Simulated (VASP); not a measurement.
Si, 9 atoms in the cell. The cell holds a slab with vacuum, 9 atoms: a = 3.868 Å, b = 3.868 Å, c = 25.940 Å, α = 90.00°, β = 90.00°, γ = 90.00°. 

```yaml
Program: VASP 6.6.1
Task: single point
Functional: PBE
Potentials_or_basis: VASP PAW PBE potentials, release 64 (Si)
Cutoff: 520 eV
k_mesh: 7 × 7 × 1
Occupations: gaussian, width 0.05 eV
Spin: no spin polarisation
Dipole_correction: yes
Further_INCAR_settings: ALGO = Normal; EDIFF = 1e-06; NBANDS = 28
```

Potentials or basis: VASP PAW PBE potentials, release 64 (Si).

Run with:

```sh
$ cat potpaw_PBE.64/Si/POTCAR > POTCAR
$ mpirun -np 1 vasp_std > vasp.out
```

Hardware: 1 thread of Intel(R) Xeon(R) 6975P-C (Granite Rapids), with other jobs on the host.

Q: How long does it take, and how much memory?

A: Run time: 2.5 min on 1 thread of Intel(R) Xeon(R) 6975P-C (Granite Rapids), on a shared host, peak memory 0.4 GiB. Counts: scf iterations 23, k points 10.
